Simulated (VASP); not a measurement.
# Si (P6_3/mmc) in VASP: notebook

Aim: see how the results for Si move with the level of theory and the settings. Levels: RPBE+D3(BJ), PBE. Tasks: single point, relaxation of cell and atoms.

All numbers are computed with VASP 6.6.1; they aren't measurements. Logs are shortened: lines on timing, memory, paths and dates and some standing lists are left out, and cuts for length are marked.

### 1 The cell of the first run

It takes space group P6_3/mmc (No. 194, hexagonal). Conventional cell: a = 3.729 Å, b = 3.729 Å, c = 6.159 Å, α = 90.00°, β = 90.00°, γ = 120.00°. Si (site symmetry 3m) has 4 Si at 2.29 to 2.30 Å within 3.0 Å.

### 2 Single point, RPBE+D3(BJ)

INCAR reads:

```
PREC = Accurate
ENCUT = 520
EDIFF = 1E-6
ISMEAR = -1
SIGMA = 0.05
LREAL = False
LASPH = True
NELM = 80
ALGO = Normal
ISIF = 2
LWAVE = False
LCHARG = True
GGA = RP
IVDW = 12
LELF = True
LVHAR = True
NBANDS = 16
```

KPOINTS reads:

```
Automatic mesh
0
Gamma
  8 8 4
```

POSCAR reads:

```
Si
1.0
    3.7294200729      0.0000000000      0.0000000000
   -1.8647100365      3.2297725245      0.0000000000
    0.0000000000      0.0000000000      6.1590201546
Si
4
Direct
    0.6666666667      0.3333333333      0.9369777871
    0.3333333333      0.6666666667      0.4369777871
    0.6666666667      0.3333333333      0.5630222129
    0.3333333333      0.6666666667      0.0630222129
```

Potentials or basis: VASP PAW PBE potentials, release 64 (Si).

Run with:

```console
cat potpaw_PBE.64/Si/POTCAR > POTCAR
mpirun -np 1 vasp_std > vasp.out
```

OUTCAR:

```text
PREC = Accurate
   ENCUT = 520
   EDIFF = 1E-6
   ISMEAR = -1
   LREAL = False
   LASPH = True
   NELM = 80
   ISIF = 2
   GGA = RP
   IVDW = 12
 IVDW          = 12

 ion  position               nearest neighbor table
   1  0.667  0.333  0.937-   4 2.29   4 2.29   4 2.29   3 2.30
   2  0.333  0.667  0.437-   3 2.29   3 2.29   3 2.29   4 2.30
   3  0.667  0.333  0.563-   2 2.29   2 2.29   2 2.29   1 2.30
   4  0.333  0.667  0.063-   1 2.29   1 2.29   1 2.29   2 2.30

  LATTYP: Found a hexagonal cell.
 ALAT       =     3.7294200729
 C/A-ratio  =     1.6514686021

  Lattice vectors:

 A1 = (   3.7294200729,   0.0000000000,   0.0000000000)
 A2 = (  -1.8647100365,   3.2297725245,   0.0000000000)
 A3 = (   0.0000000000,   0.0000000000,   6.1590201546)

Analysis of symmetry for initial positions (statically):
=====================================================================
 Subroutine PRICEL returns:
 Original cell was already a primitive cell.

 Routine SETGRP: Setting up the symmetry group for a
 hexagonal supercell.

 Subroutine GETGRP returns: Found 24 space group operations
 (whereof 12 operations were pure point group operations)
 out of a pool of 24 trial point group operations.

The static configuration has the point symmetry D_3d.
 The point group associated with its full space group is D_6h.

Analysis of symmetry for dynamics (positions and initial velocities):
=====================================================================
 Subroutine PRICEL returns:
 Original cell was already a primitive cell.

 Routine SETGRP: Setting up the symmetry group for a
 hexagonal supercell.

 Subroutine GETGRP returns: Found 24 space group operations
 (whereof 12 operations were pure point group operations)
 out of a pool of 24 trial point group operations.

The dynamic configuration has the point symmetry D_3d.
 The point group associated with its full space group is D_6h.

 Subroutine INISYM returns: Found 24 space group operations
 (whereof 12 operations are pure point group operations),
 and found     1 'primitive' translations

----------------------------------------------------------------------------------------

                                     Primitive cell

  volume of cell :      74.1865

  direct lattice vectors                    reciprocal lattice vectors
     3.729420073  0.000000000  0.000000000     0.268138204  0.154809664  0.000000000
    -1.864710037  3.229772524  0.000000000     0.000000000  0.309619328  0.000000000
     0.000000000  0.000000000  6.159020155     0.000000000  0.000000000  0.162363489

  length of vectors
     3.729420073  3.729420073  6.159020155     0.309619328  0.309619328  0.162363489

  position of ions in fractional coordinates (direct lattice)
     0.666666667  0.333333333  0.936977787
     0.333333333  0.666666667  0.436977787
     0.666666667  0.333333333  0.563022213
     0.333333333  0.666666667  0.063022213

  ion indices of the primitive-cell ions
   primitive index   ion index
                 1           1
                 2           2
                 3           3
                 4           4

----------------------------------------------------------------------------------------

 KPOINTS: Automatic mesh

Automatic generation of k-mesh.
 Grid dimensions read from file:
 generate k-points for:    8    8    4

 Generating k-lattice:

  Cartesian coordinates                     Fractional coordinates (reciprocal lattice)
     0.033517275  0.019351208  0.000000000     0.125000000  0.000000000  0.000000000
     0.000000000  0.038702416  0.000000000     0.000000000  0.125000000  0.000000000
     0.000000000  0.000000000  0.040590872     0.000000000  0.000000000  0.250000000

  Length of vectors
     0.038702416  0.038702416  0.040590872

  Shift w.r.t. Gamma in fractional coordinates (k-lattice)
     0.000000000  0.000000000  0.000000000

 Subroutine IBZKPT returns following result:
 ===========================================

 Found     30 irreducible k-points:

 Following reciprocal coordinates:
            Coordinates               Weight
  0.000000  0.000000  0.000000      1.000000
  0.125000  0.000000  0.000000      6.000000
  0.250000  0.000000  0.000000      6.000000
  0.375000  0.000000  0.000000      6.000000
  0.500000  0.000000  0.000000      3.000000
  0.125000  0.125000  0.000000      6.000000
[... 16 lines left out ...]
  0.250000  0.000000  0.500000      6.000000
  0.375000  0.000000  0.500000      6.000000
 [... further k-points ...]
   k-points           NKPTS =     30   k-points in BZ     NKDIM =     30   number of bands    NBANDS=     16
   number of dos      NEDOS =    301   number of ions     NIONS =      4
   total plane-waves  NPLWV =  37632
   dimension x,y,z NGX =    28 NGY =   28 NGZ =   48
   dimension x,y,z NGXF=    56 NGYF=   56 NGZF=   96
   ions per type =               4
   NGX,Y,Z   is equivalent  to a cutoff of  12.48, 12.48, 12.96 a.u.
   NGXF,Y,Z  is equivalent  to a cutoff of  24.96, 24.96, 25.91 a.u.
 SYSTEM =  unknown system
   PREC   = accura    normal or accurate (medium, high low for compatibility)
   ISTART =      0    job   : 0-new  1-cont  2-samecut
   ICHARG =      2    charge: 1-file 2-atom 10-const
   ISPIN  =      1    spin polarized calculation?
   LNONCOLLINEAR =      F non collinear calculations
   LSORBIT =      F    spin-orbit coupling
   LASPH  =      T    aspherical Exc in radial PAW
   ENCUT  =  520.0 eV  38.22 Ry    6.18 a.u.   6.93  6.93 11.45*2*pi/ulx,y,z
   NELM   =     80;   NELMIN=  2; NELMDL= -5     # of ELM steps
   EDIFF  = 0.1E-05   stopping-criterion for ELM
   LREAL  =      F    real-space projection
   EDIFFG = 0.1E-04   stopping-criterion for IOM
   NSW    =      0    number of steps for IOM
   IBRION =     -1    ionic relax: 0-MD 1-quasi-New 2-CG
   NFREE  =      0    steps in history (QN), initial steepest desc. (CG)
   ISIF   =      2    stress and relaxation
   ISYM   =      2    0-nonsym 1-usesym 2-fastsym
   POTIM  = 0.5000    time-step for ionic-motion
   TEBEG  =    0.0;   TEEND  =   0.0 temperature during run
   PSTRESS=    0.0 pullay stress
   NELECT =      16.0000    total number of electrons
   NUPDOWN=      -1.0000    fix difference up-down
   EMIN   =  10.00;   EMAX   =-10.00  energy-range for DOS
   EFERMI =   0.00;   METHOD = LEGACY
   ISMEAR =    -1;   SIGMA  =   0.05  broadening in eV -4-tet -1-fermi 0-gaus
   EFERMI_NEDOS =   21; number of points for ismear=-14 and -15
   IALGO  =     38    algorithm
   IMIX   =      4    mixing-type and parameters
     AMIX     =   0.40;   BMIX     =  1.00
     AMIX_MAG =   1.60;   BMIX_MAG =  1.00
  volume/ion in A,a.u.               =      18.55       125.16
  Fermi-wavevector in a.u.,A,eV,Ry     =   0.981763  1.855263 13.114085  0.963858
  Thomas-Fermi vector in A             =   2.112794
   LORBIT       =      0    0 simple, 1 ext, 2 COOP (PROOUT), +10 PAW based schemes
   GGA     = RP    functional components
   LHFCALC =     F    Hartree Fock is set to
   AEXX    =    0.0000 exact exchange contribution
   IVDW    =    12    specifies the selected vdW correction
   LEPSILON=     F    determine dielectric tensor
   LRPA    =     F    only Hartree local field effects (RPA)
 non-spin polarized calculation
  energy-cutoff  :      520.00
  volume of cell :       74.19
 maximum number of plane-waves:      2018
 NGX is ok and might be reduce to    28
   NGX = 13   NGY = 13   NGZ = 23

 number of electron      16.0000000 magnetization

 Free energy of the ion-electron system (eV)
  ---------------------------------------------------
  ext. energy  EPLUGINS =         0.00000000
  ---------------------------------------------------
  free energy    TOTEN  =       -20.29840084 eV

  energy without entropy =      -20.29790326  energy(sigma->0) =      -20.29815205

 E-fermi :   7.1196     XC(G=0):  -9.6272

 val. band max:        6.9991568057   @ k =   0.0000   0.0000   0.0000
 cond. band min:       7.2648513119   @ k =   0.5000   0.0000   0.0000
 fundamental gap:      0.2656945062
 Fermi energy:         7.1196419097

 k-point     1 :       0.0000    0.0000    0.0000
  band No.  band energies     occupation
      1      -5.7996      2.00000
      2      -3.2998      2.00000
      3      -0.6484      2.00000
      4       5.3447      2.00000
      5       5.3447      2.00000
      6       6.5937      1.99995
[... 8 lines left out ...]
     15      11.5812      0.00000
     16      12.7896      0.00000

 k-point     2 :       0.1250    0.0000    0.0000
  band No.  band energies     occupation
      1      -5.6053      2.00000
      2      -3.1022      2.00000
      3      -0.5322      2.00000
      4       4.0138      2.00000
      5       4.9644      2.00000
      6       5.8180      2.00000
[... 8 lines left out ...]
     15      11.9435      0.00000
     16      12.5306      0.00000

 k-point     3 :       0.2500    0.0000    0.0000
  band No.  band energies     occupation
      1      -5.0342      2.00000
      2      -2.5190      2.00000
      3      -0.3542      2.00000
      4       2.2171      2.00000
      5       3.8010      2.00000
      6       4.3191      2.00000
[... 8 lines left out ...]
     15      12.9466      0.00000
     16      13.6741      0.00000

 k-point     4 :       0.3750    0.0000    0.0000
  band No.  band energies     occupation
      1      -4.1490      2.00000
      2      -1.6039      2.00000
      3      -0.9696      2.00000
      4       1.6565      2.00000
      5       1.9078      2.00000
      6       3.8506      2.00000
[... 8 lines left out ...]
     15      14.4076      0.00000
     16      14.7569      0.00000
[... 324 lines left out ...]
 k-point    22 :       0.1250    0.0000    0.5000
  band No.  band energies     occupation
      1      -4.7587      2.00000
      2      -4.7587      2.00000
      3       2.5960      2.00000
      4       2.5960      2.00000
      5       4.8161      2.00000
      6       4.8161      2.00000
[... 8 lines left out ...]
     15      13.2698      0.00000
     16      13.2698      0.00000

 k-point    23 :       0.2500    0.0000    0.5000
  band No.  band energies     occupation
      1      -4.1941      2.00000
      2      -4.1941      2.00000
      3       1.9420      2.00000
      4       1.9420      2.00000
      5       3.8373      2.00000
      6       3.8373      2.00000
[... 8 lines left out ...]
     15      13.4587      0.00000
     16      13.4587      0.00000

 k-point    24 :       0.3750    0.0000    0.5000
  band No.  band energies     occupation
      1      -3.3318      2.00000
      2      -3.3318      2.00000
      3       0.3426      2.00000
      4       0.3426      2.00000
      5       4.1231      2.00000
      6       4.1231      2.00000
[... 8 lines left out ...]
     15      15.1411      0.00000
     16      15.1411      0.00000

 [... further k-points ...]

------------------------ aborting loop because EDIFF is reached ----------------------------------------

 Edisp (eV)   -5.21012

 E8    (eV) :    -3.0879

  FORCE on cell =-STRESS in cart. coord.  units (eV):
  Direction    XX          YY          ZZ          XY          YZ          ZX
  --------------------------------------------------------------------------------------
  -------------------------------------------------------------------------------------
  Total      -0.13460    -0.13460    -0.14595     0.00000    -0.00000     0.00000
  in kB      -2.90695    -2.90695    -3.15193     0.00000    -0.00000     0.00000
  external pressure =       -2.99 kB  Pullay stress =        0.00 kB

 VOLUME and BASIS-vectors are now :
 -----------------------------------------------------------------------------
  energy-cutoff  :      520.00
  volume of cell :       74.19
      direct lattice vectors                 reciprocal lattice vectors
     3.729420073  0.000000000  0.000000000     0.268138204  0.154809664  0.000000000
    -1.864710037  3.229772524  0.000000000     0.000000000  0.309619328  0.000000000
     0.000000000  0.000000000  6.159020155     0.000000000  0.000000000  0.162363489

 POSITION                                       TOTAL-FORCE (eV/Angst)
 -----------------------------------------------------------------------------------
      1.86471      1.07659      5.77087        -0.000000      0.000000      0.001023
     -0.00000      2.15318      2.69135         0.000000     -0.000000      0.001023
      1.86471      1.07659      3.46767         0.000000      0.000000     -0.001023
     -0.00000      2.15318      0.38816        -0.000000     -0.000000     -0.001023
 -----------------------------------------------------------------------------------
    total drift:                               -0.000000      0.000000     -0.000000

  FREE ENERGIE OF THE ION-ELECTRON SYSTEM (eV)
  ---------------------------------------------------
  free  energy   TOTEN  =       -25.5085215365 eV

  energy  without entropy=      -25.5080239541  energy(sigma->0) =      -25.50827275
```

Wall time 40 s (1 thread of AMD EPYC 7R13 (Zen 3), shared host); peak memory 0.16 GiB.

What came out:

```
Free energy                : -25.5085 eV
Pressure                   : -0.3 GPa
Band gap on the k mesh     : 0.27 eV, indirect (least direct gap 1.29 eV)
Dispersion energy per atom : -1.303 eV
```

Caveat: the PAW data sets were made with another functional, which shifts forces and pressure a little. A k mesh can miss the band edges.

[end of part 1 of 2]
